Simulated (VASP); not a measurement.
**CsMg3: equation of state with PBE**

Crystal: CsMg3.

```
Cs Mg
1.0
     3.75260    0.00000    0.00000
     0.00000    4.90076    0.00000
     0.00000    0.00000    8.43452
Cs Mg
1 3
Direct
  0.50000 0.00000 0.13759
  0.50000 0.50000 0.74904
  0.00000 0.50000 0.44918
  0.00000 0.00000 0.66419
```

The cell comes from a database or a generator and needn't be the stable form of this composition.

```
Program             : VASP 6.6.1
Task                : equation of state
Functional          : PBE
Potentials or basis : VASP PAW PBE potentials, release 64 (Cs_sv, Mg)
Cutoff              : 520 eV
k mesh              : 7 × 6 × 3
Occupations         : fermi-dirac, width 0.05 eV
Spin                : no spin polarisation
```

```yaml
Equilibrium_volume: 38.81 Å³/atom
Bulk_modulus_at_fixed_shape_and_positions: 13.4 GPa
Pressure_derivative_of_the_bulk_modulus: 4.1
```

Energy against volume, from the lowest point:
```tsv
volume (Å³/atom)	energy (meV/atom)
36.452	6.66
37.228	2.90
38.003	0.73
38.779	0.00
39.555	0.57
40.330	2.32
41.106	5.14
```

All runs of the series together: 15 min on 1 thread of Intel(R) Xeon(R) Platinum 8175M CPU @ 2.50GHz (Skylake/Cascade Lake) (shared host).

Caveat: the cell was scaled at fixed shape and fractional positions, which overstates the stiffness of a crystal with free parameters, most of all of layers and chains. The run has no spin-orbit coupling, so splittings on Cs are missing.
